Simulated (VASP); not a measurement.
# CsRb (Cmmm) in VASP: further runs

The runs below take CsRb through single point, with PBEsol.

All numbers are computed with VASP 6.6.1; they aren't measurements. Logs are shortened: lines on timing, memory, paths and dates and some standing lists are left out, and cuts for length are marked.

### 1 The cell of the first run

The typed cell holds 2 atoms: a = 3.264 Å, b = 3.264 Å, c = 4.719 Å, α = 90.00°, β = 90.00°, γ = 90.06°.

### 2 Single point, PBEsol

Contents of INCAR:

```
SYSTEM = CsRb
PREC = Accurate
ENCUT = 520
EDIFF = 1E-6
ISMEAR = 0
SIGMA = 0.1
LREAL = .False.
LASPH = .True.
NELM = 60
ALGO = Fast
ISIF = 2
LWAVE = .False.
LCHARG = .False.
GGA = PS
NBANDS = 16
```

Contents of KPOINTS:

```
regular mesh
0
Gamma
  12 12 8
  0 0 0
```

Contents of POSCAR:

```
CsRb
1.0
    2.3067662820     -2.3090378637      0.0000000000
    2.3067662820      2.3090378637      0.0000000000
    0.0000000000      0.0000000000      4.7185930468
Cs Rb
1 1
Direct
    0.0000000000      0.0000000000      0.0000000000
    0.5000000000      0.5000000000      0.5000000000
```

Potentials or basis: VASP PAW PBE potentials, release 64 (Cs_sv, Rb_sv).

Run with:

```
> cat potpaw_PBE.64/Cs_sv/POTCAR potpaw_PBE.64/Rb_sv/POTCAR > POTCAR
> mpirun -np 1 vasp_std > vasp.out
```

OUTCAR:

```text
SYSTEM = CsRb
   PREC = Accurate
   ENCUT = 520
   EDIFF = 1E-6
   ISMEAR = 0
   LREAL = .False.
   LASPH = .True.
   NELM = 60
   ISIF = 2
   GGA = PS

 ion  position               nearest neighbor table
   1  0.000  0.000  0.000-   2 3.30   2 3.30   2 3.30   2 3.30   2 3.30   2 3.30   2 3.30   2 3.30

   2  0.500  0.500  0.500-   1 3.30   1 3.30   1 3.30   1 3.30   1 3.30   1 3.30   1 3.30   1 3.30

  LATTYP: Found a base centered orthorhombic cell.
 ALAT       =     4.6135325640
 B/A-ratio  =     1.0009847472
 C/A-ratio  =     1.0227722426

  Lattice vectors:

 A1 = (   2.3067662820,  -2.3090378637,   0.0000000000)
 A2 = (   2.3067662820,   2.3090378637,   0.0000000000)
 A3 = (   0.0000000000,   0.0000000000,   4.7185930468)

Analysis of symmetry for initial positions (statically):
=====================================================================
 Subroutine PRICEL returns:
 Original cell was already a primitive cell.

 Routine SETGRP: Setting up the symmetry group for a
 base centered orthorhombic supercell.

 Subroutine GETGRP returns: Found  8 space group operations
 (whereof  8 operations were pure point group operations)
 out of a pool of  8 trial point group operations.

The static configuration has the point symmetry D_2h.

Analysis of symmetry for dynamics (positions and initial velocities):
=====================================================================
 Subroutine PRICEL returns:
 Original cell was already a primitive cell.

 Routine SETGRP: Setting up the symmetry group for a
 base centered orthorhombic supercell.

 Subroutine GETGRP returns: Found  8 space group operations
 (whereof  8 operations were pure point group operations)
 out of a pool of  8 trial point group operations.

The dynamic configuration has the point symmetry D_2h.

 Subroutine INISYM returns: Found  8 space group operations
 (whereof  8 operations are pure point group operations),
 and found     1 'primitive' translations

----------------------------------------------------------------------------------------

                                     Primitive cell

  volume of cell :      50.2663

  direct lattice vectors                    reciprocal lattice vectors
     2.306766282 -2.309037864  0.000000000     0.216753645 -0.216540408  0.000000000
     2.306766282  2.309037864  0.000000000     0.216753645  0.216540408  0.000000000
     0.000000000  0.000000000  4.718593047     0.000000000  0.000000000  0.211927579

  length of vectors
     3.263866807  3.263866807  4.718593047     0.306385200  0.306385200  0.211927579

  position of ions in fractional coordinates (direct lattice)
     0.000000000  0.000000000  0.000000000
     0.500000000  0.500000000  0.500000000

  ion indices of the primitive-cell ions
   primitive index   ion index
                 1           1
                 2           2

----------------------------------------------------------------------------------------

 KPOINTS: regular mesh

Automatic generation of k-mesh.
 Grid dimensions read from file:
 generate k-points for:   12   12    8

 Generating k-lattice:

  Cartesian coordinates                     Fractional coordinates (reciprocal lattice)
     0.018062804 -0.018045034  0.000000000     0.083333333  0.000000000  0.000000000
     0.018062804  0.018045034  0.000000000     0.000000000  0.083333333  0.000000000
     0.000000000  0.000000000  0.026490947     0.000000000  0.000000000  0.125000000

  Length of vectors
     0.025532100  0.025532100  0.026490947

  Shift w.r.t. Gamma in fractional coordinates (k-lattice)
     0.000000000  0.000000000  0.000000000

 Subroutine IBZKPT returns following result:
 ===========================================

 Found    215 irreducible k-points:

 Following reciprocal coordinates:
            Coordinates               Weight
  0.000000  0.000000  0.000000      1.000000
  0.083333  0.000000  0.000000      4.000000
  0.166667  0.000000  0.000000      4.000000
  0.250000  0.000000  0.000000      4.000000
  0.333333  0.000000  0.000000      4.000000
  0.416667  0.000000  0.000000      4.000000
[... 16 lines left out ...]
  0.500000  0.166667  0.000000      4.000000
 -0.416667  0.166667  0.000000      4.000000
 [... further k-points ...]
   k-points           NKPTS =    215   k-points in BZ     NKDIM =    215   number of bands    NBANDS=     16
   number of dos      NEDOS =    301   number of ions     NIONS =      2
   total plane-waves  NPLWV =  20736
   dimension x,y,z NGX =    24 NGY =   24 NGZ =   36
   dimension x,y,z NGXF=    48 NGYF=   48 NGZF=   72
   ions per type =               1   1
   NGX,Y,Z   is equivalent  to a cutoff of  12.22, 12.22, 12.68 a.u.
   NGXF,Y,Z  is equivalent  to a cutoff of  24.45, 24.45, 25.37 a.u.
 SYSTEM =  CsRb
   PREC   = accura    normal or accurate (medium, high low for compatibility)
   ISTART =      0    job   : 0-new  1-cont  2-samecut
   ICHARG =      2    charge: 1-file 2-atom 10-const
   ISPIN  =      1    spin polarized calculation?
   LNONCOLLINEAR =      F non collinear calculations
   LSORBIT =      F    spin-orbit coupling
   LASPH  =      T    aspherical Exc in radial PAW
   ENCUT  =  520.0 eV  38.22 Ry    6.18 a.u.   6.07  6.07  8.77*2*pi/ulx,y,z
   NELM   =     60;   NELMIN=  2; NELMDL= -5     # of ELM steps
   EDIFF  = 0.1E-05   stopping-criterion for ELM
   LREAL  =      F    real-space projection
   EDIFFG = 0.1E-04   stopping-criterion for IOM
   NSW    =      0    number of steps for IOM
   IBRION =     -1    ionic relax: 0-MD 1-quasi-New 2-CG
   NFREE  =      0    steps in history (QN), initial steepest desc. (CG)
   ISIF   =      2    stress and relaxation
   ISYM   =      2    0-nonsym 1-usesym 2-fastsym
   POTIM  = 0.5000    time-step for ionic-motion
   TEBEG  =    0.0;   TEEND  =   0.0 temperature during run
   PSTRESS=    0.0 pullay stress
   NELECT =      18.0000    total number of electrons
   NUPDOWN=      -1.0000    fix difference up-down
   EMIN   =  10.00;   EMAX   =-10.00  energy-range for DOS
   EFERMI =   0.00;   METHOD = LEGACY
   ISMEAR =     0;   SIGMA  =   0.10  broadening in eV -4-tet -1-fermi 0-gaus
   EFERMI_NEDOS =   21; number of points for ismear=-14 and -15
   IALGO  =     68    algorithm
   IMIX   =      4    mixing-type and parameters
     AMIX     =   0.40;   BMIX     =  1.00
     AMIX_MAG =   1.60;   BMIX_MAG =  1.00
  volume/ion in A,a.u.               =      25.13       169.61
  Fermi-wavevector in a.u.,A,eV,Ry     =   1.162537  2.196876 18.388154  1.351491
  Thomas-Fermi vector in A             =   2.299096
   LORBIT       =      0    0 simple, 1 ext, 2 COOP (PROOUT), +10 PAW based schemes
   GGA     = PS    functional components
   LHFCALC =     F    Hartree Fock is set to
   AEXX    =    0.0000 exact exchange contribution
   IVDW    =     0    specifies the selected vdW correction
   LEPSILON=     F    determine dielectric tensor
   LRPA    =     F    only Hartree local field effects (RPA)
 non-spin polarized calculation
 RMM-DIIS sequential band-by-band and
 Gauss-broadening in eV      SIGMA  =   0.10
  energy-cutoff  :      520.00
  volume of cell :       50.27
 maximum number of plane-waves:      1384
   NGX = 13   NGY = 13   NGZ = 17

 number of electron      18.0000000 magnetization

 Free energy of the ion-electron system (eV)
  ---------------------------------------------------
  ext. energy  EPLUGINS =         0.00000000
  ---------------------------------------------------
  free energy    TOTEN  =         1.82831825 eV

  energy without entropy =        1.83608942  energy(sigma->0) =        1.83220384

 E-fermi :   6.7584     XC(G=0): -10.7113

 val. band max:        6.7558384941   @ k =   0.5000   0.5000   0.2500
 cond. band min:       6.7652649957   @ k =  -0.2500   0.2500   0.0000
 fundamental gap:      0.0094265016
 Fermi energy:         6.7583582505

 k-point     1 :       0.0000    0.0000    0.0000
  band No.  band energies     occupation
      1     -22.9047      2.00000
      2     -18.0048      2.00000
      3      -8.2338      2.00000
      4      -6.1785      2.00000
      5      -6.1756      2.00000
      6      -3.4085      2.00000
[... 8 lines left out ...]
     15      14.3832      0.00000
     16      15.1875      0.00000

 k-point     2 :       0.0833    0.0000    0.0000
  band No.  band energies     occupation
      1     -22.8849      2.00000
      2     -17.9742      2.00000
      3      -8.1775      2.00000
      4      -6.3373      2.00000
      5      -6.1551      2.00000
      6      -3.4631      2.00000
[... 8 lines left out ...]
     15      14.3209      0.00000
     16      14.4681      0.00000

 k-point     3 :       0.1667    0.0000    0.0000
  band No.  band energies     occupation
      1     -22.8299      2.00000
      2     -17.8890      2.00000
      3      -8.0142      2.00000
      4      -6.7389      2.00000
      5      -6.0942      2.00000
      6      -3.7947      2.00000
[... 8 lines left out ...]
     15      13.5022      0.00000
     16      14.1429      0.00000

 k-point     4 :       0.2500    0.0000    0.0000
  band No.  band energies     occupation
      1     -22.7530      2.00000
      2     -17.7687      2.00000
      3      -7.7625      2.00000
      4      -7.2144      2.00000
      5      -6.0086      2.00000
      6      -4.8279      2.00000
[... 8 lines left out ...]
     15      12.5929      0.00000
     16      12.8444      0.00000

 k-point     5 :       0.3333    0.0000    0.0000
  band No.  band energies     occupation
      1     -22.6739      2.00000
      2     -17.6434      2.00000
      3      -7.6123      2.00000
      4      -7.4620      2.00000
      5      -5.9202      2.00000
      6      -5.7439      2.00000
[... 8 lines left out ...]
     15      11.9288      0.00000
     16      11.9317      0.00000

 k-point     6 :       0.4167    0.0000    0.0000
  band No.  band energies     occupation
      1     -22.6144      2.00000
      2     -17.5483      2.00000
      3      -7.8477      2.00000
      4      -7.1907      2.00000
      5      -6.3861      2.00000
      6      -5.8534      2.00000
[... 8 lines left out ...]
     15      11.5756      0.00000
     16      12.3890      0.00000

 k-point     7 :       0.5000    0.0000    0.0000
  band No.  band energies     occupation
      1     -22.5923      2.00000
      2     -17.5127      2.00000
      3      -7.9178      2.00000
      4      -7.0739      2.00000
      5      -6.6233      2.00000
      6      -5.8286      2.00000
[... 8 lines left out ...]
     15      11.4824      0.00000
     16      12.1131      0.00000

 k-point     8 :       0.0833    0.0833    0.0000
  band No.  band energies     occupation
      1     -22.8653      2.00000
      2     -17.9431      2.00000
      3      -8.1221      2.00000
      4      -6.3380      2.00000
      5      -6.2941      2.00000
      6      -3.5124      2.00000
[... 8 lines left out ...]
     15      13.6193      0.00000
     16      14.6888      0.00000

 k-point     9 :       0.1667    0.0833    0.0000
  band No.  band energies     occupation
      1     -22.8109      2.00000
      2     -17.8564      2.00000
      3      -7.9616      2.00000
      4      -6.7236      2.00000
      5      -6.2549      2.00000
      6      -3.7722      2.00000
[... 8 lines left out ...]
     15      12.7321      0.00000
     16      13.6367      0.00000
[... 172 lines left out ...]
 k-point    19 :       0.1667    0.1667    0.0000
  band No.  band energies     occupation
      1     -22.7585      2.00000
      2     -17.7653      2.00000
      3      -7.8102      2.00000
      4      -6.7583      2.00000
      5      -6.5821      2.00000
      6      -3.8713      2.00000
[... 8 lines left out ...]
     15      11.7709      0.00000
     16      12.7175      0.00000

 k-point    20 :       0.2500    0.1667    0.0000
  band No.  band energies     occupation
      1     -22.6853      2.00000
      2     -17.6357      2.00000
      3      -7.5801      2.00000
      4      -7.1826      2.00000
      5      -6.6032      2.00000
      6      -4.6633      2.00000
[... 8 lines left out ...]
     15      12.5377      0.00000
     16      12.5981      0.00000

 k-point    21 :       0.3333    0.1667    0.0000
  band No.  band energies     occupation
      1     -22.6101      2.00000
      2     -17.4999      2.00000
      3      -7.5885      2.00000
      4      -7.3117      2.00000
      5      -6.6623      2.00000
      6      -5.3741      2.00000
[... 8 lines left out ...]
     15      12.6498      0.00000
     16      13.0597      0.00000

 k-point    22 :       0.4167    0.1667    0.0000
  band No.  band energies     occupation
      1     -22.5538      2.00000
      2     -17.3960      2.00000
      3      -7.8373      2.00000
      4      -7.0780      2.00000
      5      -6.8677      2.00000
      6      -5.7035      2.00000
[... 8 lines left out ...]
     15      13.1659      0.00000
     16      13.7715      0.00000

 k-point    23 :       0.5000    0.1667    0.0000
  band No.  band energies     occupation
      1     -22.5329      2.00000
      2     -17.3570      2.00000
      3      -7.9145      2.00000
      4      -6.9956      2.00000
      5      -6.9812      2.00000
      6      -5.7712      2.00000
[... 8 lines left out ...]
     15      13.3929      0.00000
     16      14.2992      0.00000

 k-point    24 :      -0.4167    0.1667    0.0000
  band No.  band energies     occupation
      1     -22.5538      2.00000
      2     -17.3960      2.00000
      3      -7.8372      2.00000
      4      -7.0792      2.00000
      5      -6.8680      2.00000
      6      -5.7022      2.00000
[... 8 lines left out ...]
     15      13.1690      0.00000
     16      13.7721      0.00000

 [... further k-points ...]
[... 5 lines left out ...]
  --------------------------------------------------------------------------------------
  -------------------------------------------------------------------------------------
  Total        6.5524103      6.5502537      6.5244371      0.0000000      0.0000000      0.0000000
  in kB      208.8500106    208.7812687    207.9583973      0.0000000      0.0000000      0.0000000
  external PRESSURE =     208.5298922 kB  Pullay stress =       0.0000000 kB

 VOLUME and BASIS-vectors are now :
 -----------------------------------------------------------------------------
  energy-cutoff  :      520.00
  volume of cell :       50.27
      direct lattice vectors                 reciprocal lattice vectors
     2.306766282 -2.309037864  0.000000000     0.216753645 -0.216540408  0.000000000
     2.306766282  2.309037864  0.000000000     0.216753645  0.216540408  0.000000000
     0.000000000  0.000000000  4.718593047     0.000000000  0.000000000  0.211927579

 POSITION                                       TOTAL-FORCE (eV/Angst)
 -----------------------------------------------------------------------------------
      0.00000      0.00000      0.00000        -0.000000      0.000000      0.000000
      2.30677      0.00000      2.35930         0.000000     -0.000000      0.000000
 -----------------------------------------------------------------------------------
    total drift:                                0.000000      0.000000     -0.000000

  FREE ENERGIE OF THE ION-ELECTRON SYSTEM (eV)
  ---------------------------------------------------
  free  energy   TOTEN  =         1.8283182542 eV

  energy  without entropy=        1.8360894161  energy(sigma->0) =        1.83220384
```

It took 3.9 min on 1 thread of Oxide Virtual Turin-like, shared host; peak memory 0.25 GiB.

What came out:

| Property | Result |
| --- | --- |
| Free energy | 1.8283 eV |
| Pressure | 20.9 GPa |
| Band gap on the k mesh | zero (band 9 reaches 8.52 eV, above the bottom of band 10 at 5.12 eV) |

Stress tensor (GPa, compression positive):
```
20.89  0.00  0.00
 0.00 20.88  0.00
 0.00  0.00 20.80
```

Caveat: the PAW data sets were made with another functional, which shifts forces and pressure a little; spin-orbit coupling is left out, which moves the levels of the heavy elements.

(Continued in part 2 of 2.)
